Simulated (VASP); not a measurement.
# Sn7Pd8 (a cell with a defect) in VASP: a series of runs

One crystal, Sn7Pd8 (a cell with a defect), is run at these levels: PBE; tasks: single point.

Everything below comes from runs of VASP 6.6.1. Logs are shortened: lines on timing, memory, paths and dates and some standing lists are left out, and cuts for length are marked.

## Step 1: The crystal as given

The cell holds a defect, 15 atoms: a = 6.385 Å, b = 7.811 Å, c = 6.192 Å, α = 90.00°, β = 90.00°, γ = 90.00°.

## Step 2: Single point, PBE

File INCAR:

```
ALGO = Fast ; EDIFF = 1E-6
ENCUT = 520 ; GGA = PE
ISIF = 2 ; ISMEAR = 1
LASPH = True ; LCHARG = False
LREAL = Auto ; LWAVE = False
NBANDS = 102 ; NELM = 60
PREC = Accurate ; SIGMA = 0.15
```

File KPOINTS:

```
k-points
0
Gamma
  2 2 2
```

File POSCAR:

```
Sn7Pd8
1.0
    6.3845053100      0.0000000000      0.0000000000
    0.0000000000      7.8111538800      0.0000000000
    0.0000000000      0.0000000000      6.1922618800
Sn Pd
7 8
Direct
    0.5925348663      0.1228905505      0.1536776090
    0.9258059494      0.1207246733      0.7039718417
    0.0867927855      0.3851263266      0.3085408914
    0.3918184540      0.3630342000      0.8152980442
    0.5734724653      0.6460630628      0.1851745004
    0.1127500041      0.8633971502      0.3315370118
    0.8211389521      0.6445056745      0.6889291963
    0.1838233259      0.1174570382      0.0355014055
    0.3144727590      0.1359488004      0.4965205057
    0.6902935758      0.3554948530      0.4856076920
    0.8086228689      0.3910226385      0.9805867577
    0.1812307992      0.6263342235     -0.0033661367
    0.3221521324      0.6140355284      0.5253130541
    0.6777217325      0.9122137535      0.4824941286
    0.8374238473      0.8721831761      1.0059534175
```

Potentials or basis: VASP PAW PBE potentials, release 64 (Sn_d, Pd).

Launch:

```bash
> cat potpaw_PBE.64/Sn_d/POTCAR potpaw_PBE.64/Pd/POTCAR > POTCAR
> mpirun -np 1 vasp_std > vasp.out
```

OUTCAR:

```text
EDIFF = 1E-6
   ENCUT = 520
   GGA = PE
   ISIF = 2
   ISMEAR = 1
   LASPH = True
   LREAL = Auto
   NELM = 60
   PREC = Accurate

 ion  position               nearest neighbor table
   1  0.593  0.123  0.154-  15 2.67  14 2.67   8 2.71  11 2.73   9 2.77  10 2.81   4 3.09   2 3.50
                             5 3.73
   2  0.926  0.121  0.704-   8 2.63  14 2.65  10 2.73  15 2.75   9 2.80  11 2.82   6 3.28   3 3.36
                             1 3.50   4 3.59
   3  0.087  0.385  0.309-   9 2.69  13 2.69  11 2.70   8 2.76  12 2.76  10 2.77   2 3.36   7 3.54
                             4 3.63   4 3.70   6 3.74
   4  0.392  0.363  0.815-  13 2.70   9 2.70  12 2.70   8 2.70  10 2.79  11 2.86   1 3.09   5 3.39
                             2 3.59   7 3.60   3 3.63   3 3.70
   5  0.573  0.646  0.185-  13 2.66  15 2.68  12 2.77  11 2.80  14 2.86  10 3.03   4 3.39   7 3.46
                             7 3.50   6 3.52   1 3.73
   6  0.113  0.863  0.332-  13 2.65  15 2.68   9 2.69   8 2.74  12 2.81  14 2.96   2 3.28   7 3.36
                             5 3.52   3 3.74
   7  0.821  0.645  0.689-  14 2.62  15 2.65  11 2.68  10 2.72  12 2.99  13 3.35   6 3.36  13 3.36
                             5 3.46   5 3.50   3 3.54   4 3.60
   8  0.184  0.117  0.036-   2 2.63   4 2.70   1 2.71   6 2.74   3 2.76  15 2.93   9 2.98  11 3.23

   9  0.314  0.136  0.497-   6 2.69   3 2.69   4 2.70   1 2.77   2 2.80  14 2.91  10 2.95   8 2.98

  10  0.690  0.355  0.486-   7 2.72   2 2.73   3 2.77   4 2.79   1 2.81   9 2.95   5 3.03  13 3.11
                            11 3.17  11 3.23
  11  0.809  0.391  0.981-   7 2.68   3 2.70   1 2.73   5 2.80   2 2.82   4 2.86  12 3.01  10 3.17
                             8 3.23  10 3.23
  12  0.181  0.626  0.997-   4 2.70   3 2.76   5 2.77   6 2.81  15 2.92   7 2.99  11 3.01  13 3.06
                            13 3.40
  13  0.322  0.614  0.525-   6 2.65   5 2.66   3 2.69   4 2.70  12 3.06  10 3.11  14 3.26   7 3.35
                             7 3.36  12 3.40
  14  0.678  0.912  0.482-   7 2.62   2 2.65   1 2.67   5 2.86   9 2.91   6 2.96  15 3.14  13 3.26
                            15 3.41
  15  0.837  0.872  0.006-   7 2.65   1 2.67   6 2.68   5 2.68   2 2.75  12 2.92   8 2.93  14 3.14
                            14 3.41

  LATTYP: Found a simple orthorhombic cell.
 ALAT       =     6.1922618800
 B/A-ratio  =     1.0310457525
 C/A-ratio  =     1.2614379093

  Lattice vectors:

 A1 = (   0.0000000000,   0.0000000000,   6.1922618800)
 A2 = (   6.3845053100,   0.0000000000,   0.0000000000)
 A3 = (   0.0000000000,   7.8111538800,   0.0000000000)

Analysis of symmetry for initial positions (statically):
=====================================================================
 Subroutine PRICEL returns:
 Original cell was already a primitive cell.

 Routine SETGRP: Setting up the symmetry group for a
 simple orthorhombic supercell.

 Subroutine GETGRP returns: Found  1 space group operations
 (whereof  1 operations were pure point group operations)
 out of a pool of  8 trial point group operations.

The static configuration has the point symmetry C_1 .

Analysis of symmetry for dynamics (positions and initial velocities):
=====================================================================
 Subroutine PRICEL returns:
 Original cell was already a primitive cell.

 Routine SETGRP: Setting up the symmetry group for a
 simple orthorhombic supercell.

 Subroutine GETGRP returns: Found  1 space group operations
 (whereof  1 operations were pure point group operations)
 out of a pool of  8 trial point group operations.

The dynamic configuration has the point symmetry C_1 .

 Subroutine INISYM returns: Found  1 space group operations
 (whereof  1 operations are pure point group operations),
 and found     1 'primitive' translations

----------------------------------------------------------------------------------------

                                     Primitive cell

  volume of cell :     308.8103

  direct lattice vectors                    reciprocal lattice vectors
     6.384505310  0.000000000  0.000000000     0.156629206  0.000000000  0.000000000
     0.000000000  7.811153880  0.000000000     0.000000000  0.128022059  0.000000000
     0.000000000  0.000000000  6.192261880     0.000000000  0.000000000  0.161491878

  length of vectors
     6.384505310  7.811153880  6.192261880     0.156629206  0.128022059  0.161491878
[... 55 lines left out ...]
     0.000000000  0.000000000  0.000000000

 Subroutine IBZKPT returns following result:
 ===========================================

 Found      8 irreducible k-points:

 Following reciprocal coordinates:
            Coordinates               Weight
  0.000000  0.000000  0.000000      1.000000
  0.500000  0.000000  0.000000      1.000000
  0.000000  0.500000  0.000000      1.000000
  0.500000  0.500000  0.000000      1.000000
  0.000000  0.000000  0.500000      1.000000
  0.500000  0.000000  0.500000      1.000000
  0.000000  0.500000  0.500000      1.000000
  0.500000  0.500000  0.500000      1.000000
   k-points           NKPTS =      8   k-points in BZ     NKDIM =      8   number of bands    NBANDS=    102
   number of dos      NEDOS =    301   number of ions     NIONS =     15
   total plane-waves  NPLWV = 138240
   dimension x,y,z NGX =    48 NGY =   60 NGZ =   48
   dimension x,y,z NGXF=    96 NGYF=  120 NGZF=   96
   ions per type =               7   8
   NGX,Y,Z   is equivalent  to a cutoff of  12.50, 12.77, 12.89 a.u.
   NGXF,Y,Z  is equivalent  to a cutoff of  25.00, 25.54, 25.77 a.u.
 SYSTEM =  unknown system
   PREC   = accura    normal or accurate (medium, high low for compatibility)
   ISTART =      0    job   : 0-new  1-cont  2-samecut
   ICHARG =      2    charge: 1-file 2-atom 10-const
   ISPIN  =      1    spin polarized calculation?
   LNONCOLLINEAR =      F non collinear calculations
   LSORBIT =      F    spin-orbit coupling
   LASPH  =      T    aspherical Exc in radial PAW
   ENCUT  =  520.0 eV  38.22 Ry    6.18 a.u.  11.87 14.52 11.51*2*pi/ulx,y,z
   NELM   =     60;   NELMIN=  2; NELMDL= -5     # of ELM steps
   EDIFF  = 0.1E-05   stopping-criterion for ELM
   LREAL  =      T    real-space projection
   EDIFFG = 0.1E-04   stopping-criterion for IOM
   NSW    =      0    number of steps for IOM
   IBRION =     -1    ionic relax: 0-MD 1-quasi-New 2-CG
   NFREE  =      0    steps in history (QN), initial steepest desc. (CG)
   ISIF   =      2    stress and relaxation
   ISYM   =      2    0-nonsym 1-usesym 2-fastsym
   POTIM  = 0.5000    time-step for ionic-motion
   TEBEG  =    0.0;   TEEND  =   0.0 temperature during run
   PSTRESS=    0.0 pullay stress
   NELECT =     178.0000    total number of electrons
   NUPDOWN=      -1.0000    fix difference up-down
   EMIN   =  10.00;   EMAX   =-10.00  energy-range for DOS
   EFERMI =   0.00;   METHOD = LEGACY
   ISMEAR =     1;   SIGMA  =   0.15  broadening in eV -4-tet -1-fermi 0-gaus
   EFERMI_NEDOS =   21; number of points for ismear=-14 and -15
   IALGO  =     68    algorithm
   IMIX   =      4    mixing-type and parameters
     AMIX     =   0.40;   BMIX     =  1.00
     AMIX_MAG =   1.60;   BMIX_MAG =  1.00
  volume/ion in A,a.u.               =      20.59       138.93
  Fermi-wavevector in a.u.,A,eV,Ry     =   1.362441  2.574639 25.255738  1.856244
  Thomas-Fermi vector in A             =   2.488930
   LORBIT       =      0    0 simple, 1 ext, 2 COOP (PROOUT), +10 PAW based schemes
   GGA     = PE    functional components
   LHFCALC =     F    Hartree Fock is set to
   AEXX    =    0.0000 exact exchange contribution
   IVDW    =     0    specifies the selected vdW correction
   LEPSILON=     F    determine dielectric tensor
   LRPA    =     F    only Hartree local field effects (RPA)
 non-spin polarized calculation
 RMM-DIIS sequential band-by-band and
 Methfessel and Paxton  Order N= 1 SIGMA  =   0.15
  energy-cutoff  :      520.00
  volume of cell :      308.81
 maximum number of plane-waves:      8352
 NGX is ok and might be reduce to    48
   NGX = 23   NGY = 29   NGZ = 23

 number of electron     178.0000022 magnetization

 Free energy of the ion-electron system (eV)
  ---------------------------------------------------
  ext. energy  EPLUGINS =         0.00000000
  ---------------------------------------------------
  free energy    TOTEN  =       -74.78869444 eV

  energy without entropy =      -74.79382743  energy(sigma->0) =      -74.79040544

 E-fermi :   8.6730     XC(G=0): -11.3245

 val. band max:        8.6143215829   @ k =   0.0000   0.5000   0.5000
 cond. band min:       8.7405362683   @ k =   0.5000   0.0000   0.5000
 fundamental gap:      0.1262146854
 Fermi energy:         8.6729903657

 k-point     1 :       0.0000    0.0000    0.0000
  band No.  band energies     occupation
      1     -12.9038      2.00000
      2     -12.8983      2.00000
      3     -12.8896      2.00000
      4     -12.8719      2.00000
      5     -12.8697      2.00000
      6     -12.8601      2.00000
[... 821 lines left out ...]
    100      12.1579      0.00000
    101      12.4475      0.00000
 [bands above 101 left out]

------------------------ aborting loop because EDIFF is reached ----------------------------------------

  FORCE on cell =-STRESS in cart. coord.  units (eV):
  Direction    XX          YY          ZZ          XY          YZ          ZX
  --------------------------------------------------------------------------------------
  -------------------------------------------------------------------------------------
  Total       -3.7844751      5.6351262      0.6324711      0.1833543     -0.7914517      2.3042276
  in kB      -19.6347091     29.2363037      3.2814023      0.9512833     -4.1062295     11.9548518
  external PRESSURE =       4.2943323 kB  Pullay stress =       0.0000000 kB

 VOLUME and BASIS-vectors are now :
 -----------------------------------------------------------------------------
  energy-cutoff  :      520.00
  volume of cell :      308.81
      direct lattice vectors                 reciprocal lattice vectors
     6.384505310  0.000000000  0.000000000     0.156629206  0.000000000  0.000000000
     0.000000000  7.811153880  0.000000000     0.000000000  0.128022059  0.000000000
     0.000000000  0.000000000  6.192261880     0.000000000  0.000000000  0.161491878

 POSITION                                       TOTAL-FORCE (eV/Angst)
 -----------------------------------------------------------------------------------
      3.78304      0.95992      0.95161        -0.079237     -0.068298      0.036653
      5.91081      0.94300      4.35918        -0.069531     -0.013725     -0.038021
      0.55413      3.00828      1.91057        -0.005399      0.037958      0.115616
      2.50157      2.83572      5.04854         0.041210      0.073536     -0.007423
      3.66134      5.04650      1.14665        -0.078471      0.022785     -0.113626
      0.71985      6.74413      2.05296        -0.028022      0.036394     -0.067323
      5.24257      5.03433      4.26603         0.686858     -0.130093     -0.123297
      1.17362      0.91747      0.21983        -0.073802      0.107676      0.008292
      2.00775      1.06192      3.07459        -0.013411     -0.018897      0.038686
      4.40718      2.77683      3.00701        -0.080438      0.036647      0.002738
      5.16266      3.05434      6.07205        -0.038089     -0.060282      0.077553
      1.15707      4.89239      6.17142        -0.124046     -0.034744     -0.006977
      2.05678      4.79633      3.25288         0.032935      0.094280      0.006758
      4.32692      7.12544      2.98773        -0.121447     -0.110346      0.092188
      5.34654      6.81276      0.03687        -0.049112      0.027108     -0.021819
 -----------------------------------------------------------------------------------
    total drift:                               -0.002673     -0.015635     -0.002191

  FREE ENERGIE OF THE ION-ELECTRON SYSTEM (eV)
  ---------------------------------------------------
  free  energy   TOTEN  =       -74.7886944381 eV

  energy  without entropy=      -74.7938274338  energy(sigma->0) =      -74.79040544
```

It took 4.8 min on 1 thread of Intel Xeon Platinum 8488C (Sapphire Rapids), shared host; peak memory 0.43 GiB.

Results:

| Quantity | Value |
| --- | --- |
| Free energy | -74.7887 eV |
| Pressure | 0.4 GPa |
| Largest force | 0.710 eV/Å |
| Band gap on the k mesh | none (metal or under the smearing width) |

Forces in eV/Å, atoms in the order of the input:
```
Sn  -0.079 -0.068  0.037
Sn  -0.070 -0.014 -0.038
Sn  -0.005  0.038  0.116
Sn   0.041  0.074 -0.007
Sn  -0.078  0.023 -0.114
Sn  -0.028  0.036 -0.067
Sn   0.687 -0.130 -0.123
Pd  -0.074  0.108  0.008
Pd  -0.013 -0.019  0.039
Pd  -0.080  0.037  0.003
Pd  -0.038 -0.060  0.078
Pd  -0.124 -0.035 -0.007
Pd   0.033  0.094  0.007
Pd  -0.121 -0.110  0.092
Pd  -0.049  0.027 -0.022
```

Caveat: the k mesh is coarse (spacing up to 0.51 Å⁻¹), so the values aren't converged.

## Step 3: Single point, PBE

File INCAR:

```
SYSTEM = Sn7Pd8
PREC     = Accurate       ! precision mode
ENCUT    = 520            ! plane-wave cutoff, eV
EDIFF    = 1E-6           ! SCF threshold, eV
ISMEAR   = 1              ! smearing method
SIGMA    = 0.15           ! smearing width, eV
LREAL    = Auto         
LASPH    = .TRUE.         ! aspherical terms in the spheres
NELM     = 100            ! most SCF steps
ALGO     = Fast           ! electronic algorithm
ISIF     = 2              ! what is computed and relaxed
LWAVE    = .FALSE.        ! write WAVECAR
LCHARG   = .FALSE.        ! write CHGCAR
GGA      = PE             ! functional
NBANDS   = 102            ! bands
```

File KPOINTS:

```
regular mesh
0
G
  2 2 2
  0 0 0
```

File POSCAR:

```
Sn7Pd8
1.0
    6.3845053100      0.0000000000      0.0000000000
    0.0000000000      7.8111538800      0.0000000000
    0.0000000000      0.0000000000      6.1922618800
Sn Pd
7 8
Direct
    0.5835355786      0.1086183953      0.1688812618
    0.9080781859      0.1175513905      0.6852321627
    0.0868814376      0.3752176753      0.3218953007
    0.4075803643      0.3752154989      0.8123903829
    0.5835379280      0.6418138827      0.1688777090
    0.1110574689      0.8752156346      0.3151749777
    0.9080828848      0.6328815276      0.6852352310
    0.1798861375      0.1351745230      0.0183201231
    0.3211877664      0.1294361903      0.5117604942
    0.6869462530      0.3752194676      0.4831026300
    0.8094190151      0.3752130665      0.9877468231
    0.1798872339      0.6152581390      0.0183202846
    0.3211894893      0.6209974960      0.5117619476
    0.6765028440      0.8752138423      0.4931340210
    0.8386917608      0.8752187071      0.9916068020
```

Potentials or basis: VASP PAW PBE potentials, release 64 (Sn_d, Pd).

Launch:

```bash
> cat potpaw_PBE.64/Sn_d/POTCAR potpaw_PBE.64/Pd/POTCAR > POTCAR
> mpirun -np 1 vasp_std > vasp.out
```

OUTCAR:

```text
SYSTEM = Sn7Pd8
   PREC = Accurate
   ENCUT = 520
   EDIFF = 1E-6
   ISMEAR = 1
   LREAL = Auto
   LASPH = .TRUE.
   NELM = 100
   ISIF = 2
   GGA = PE

 ion  position               nearest neighbor table
   1  0.584  0.109  0.169-  15 2.68   9 2.71   8 2.75  11 2.77  14 2.78  10 2.93   4 3.24   6 3.64
                             2 3.64   5 3.65
   2  0.908  0.118  0.685-  14 2.68   8 2.70  15 2.72  10 2.76  11 2.82   9 2.85   3 3.23   6 3.24
                             1 3.64
[... 1078 lines left out ...]
  energy-cutoff  :      520.00
  volume of cell :      308.81
      direct lattice vectors                 reciprocal lattice vectors
     6.384505310  0.000000000  0.000000000     0.156629206  0.000000000  0.000000000
     0.000000000  7.811153880  0.000000000     0.000000000  0.128022059  0.000000000
     0.000000000  0.000000000  6.192261880     0.000000000  0.000000000  0.161491878

 POSITION                                       TOTAL-FORCE (eV/Angst)
 -----------------------------------------------------------------------------------
      3.72559      0.84843      1.04576         0.015651     -0.021754     -0.013920
      5.79763      0.91821      4.24314        -0.017783      0.005678      0.021508
      0.55469      2.93088      1.99326         0.003598      0.000000     -0.003232
      2.60220      2.93087      5.03053        -0.002759      0.000000      0.007400
      3.72560      5.01331      1.04573         0.015651      0.021754     -0.013920
      0.70905      6.83644      1.95165         0.001947      0.000000     -0.023652
      5.79766      4.94353      4.24316        -0.017783     -0.005678      0.021508
      1.14848      1.05587      0.11344        -0.008096     -0.004186      0.010035
      2.05063      1.01105      3.16895         0.006242     -0.002041     -0.003293
      4.38581      2.93090      2.99150        -0.007939      0.000000     -0.003711
      5.16774      2.93085      6.11639         0.015901      0.000000     -0.006686
      1.14849      4.80588      0.11344        -0.008096      0.004186      0.010035
      2.05064      4.85071      3.16896         0.006242      0.002041     -0.003293
      4.31914      6.83643      3.05361        -0.007664      0.000000     -0.004011
      5.35463      6.83647      6.14029         0.004885      0.000000      0.005231
 -----------------------------------------------------------------------------------
    total drift:                                0.009790      0.032924      0.035064

  FREE ENERGIE OF THE ION-ELECTRON SYSTEM (eV)
  ---------------------------------------------------
  free  energy   TOTEN  =       -75.1179732906 eV

  energy  without entropy=      -75.1231768025  energy(sigma->0) =      -75.11970779
```

OSZICAR:

```text
N       E                     dE             d eps       ncg     rms          rms(c)
DAV:   1     0.260731189357E+04    0.26073E+04   -0.76825E+04  1754   0.258E+03
DAV:   2     0.453324099694E+03   -0.21540E+04   -0.21015E+04  1632   0.813E+02
DAV:   3    -0.287424213913E+02   -0.48207E+03   -0.45123E+03  1690   0.266E+02
DAV:   4    -0.748447352505E+02   -0.46102E+02   -0.44416E+02  1952   0.868E+01
DAV:   5    -0.764775051957E+02   -0.16328E+01   -0.16151E+01  1872   0.162E+01    0.145E+01
RMM:   6    -0.754152897121E+02    0.10622E+01   -0.49344E+00  1992   0.831E+00    0.698E+00
RMM:   7    -0.751556455255E+02    0.25964E+00   -0.85246E-01  2158   0.384E+00    0.361E+00
RMM:   8    -0.751151327498E+02    0.40513E-01   -0.42458E-01  2237   0.239E+00    0.837E-01
RMM:   9    -0.751176742143E+02   -0.25415E-02   -0.13514E-01  2617   0.133E+00    0.413E-01
RMM:  10    -0.751176809322E+02   -0.67179E-05   -0.34359E-02  2474   0.670E-01    0.265E-01
RMM:  11    -0.751179344826E+02   -0.25355E-03   -0.68097E-03  2465   0.292E-01    0.122E-01
RMM:  12    -0.751179643271E+02   -0.29844E-04   -0.17531E-03  2682   0.128E-01    0.592E-02
RMM:  13    -0.751179706042E+02   -0.62771E-05   -0.46071E-04  2308   0.773E-02    0.188E-02
RMM:  14    -0.751179729753E+02   -0.23711E-05   -0.12812E-04  2735   0.350E-02    0.126E-02
RMM:  15    -0.751179738863E+02   -0.91109E-06   -0.28148E-05  2220   0.145E-02    0.711E-03
RMM:  16    -0.751179732906E+02    0.59579E-06   -0.48001E-06  1688   0.699E-03
   1 F= -.75117973E+02 E0= -.75119708E+02  d E =0.520351E-02
```

It took 4.4 min on 1 thread of Intel Xeon Platinum 8488C (Sapphire Rapids), shared host; peak memory 0.44 GiB.

What came out:

```
Free energy            : -75.1180 eV
Pressure               : 0.0 GPa
Largest force          : 0.030 eV/Å
Band gap on the k mesh : none (metal or under the smearing width)
```

Forces in eV/Å, atoms in the order of the input:
```
Sn   0.016 -0.022 -0.014
Sn  -0.018  0.006  0.022
Sn   0.004  0.000 -0.003
Sn  -0.003  0.000  0.007
Sn   0.016  0.022 -0.014
Sn   0.002  0.000 -0.024
Sn  -0.018 -0.006  0.022
Pd  -0.008 -0.004  0.010
Pd   0.006 -0.002 -0.003
Pd  -0.008  0.000 -0.004
Pd   0.016  0.000 -0.007
Pd  -0.008  0.004  0.010
Pd   0.006  0.002 -0.003
Pd  -0.008  0.000 -0.004
Pd   0.005  0.000  0.005
```

Stress tensor (GPa, compression positive):
```
-1.85  0.00  0.61
 0.00  2.39  0.00
 0.61  0.00 -0.62
```

Caveat: the k mesh is coarse (spacing up to 0.51 Å⁻¹), so the values aren't converged.
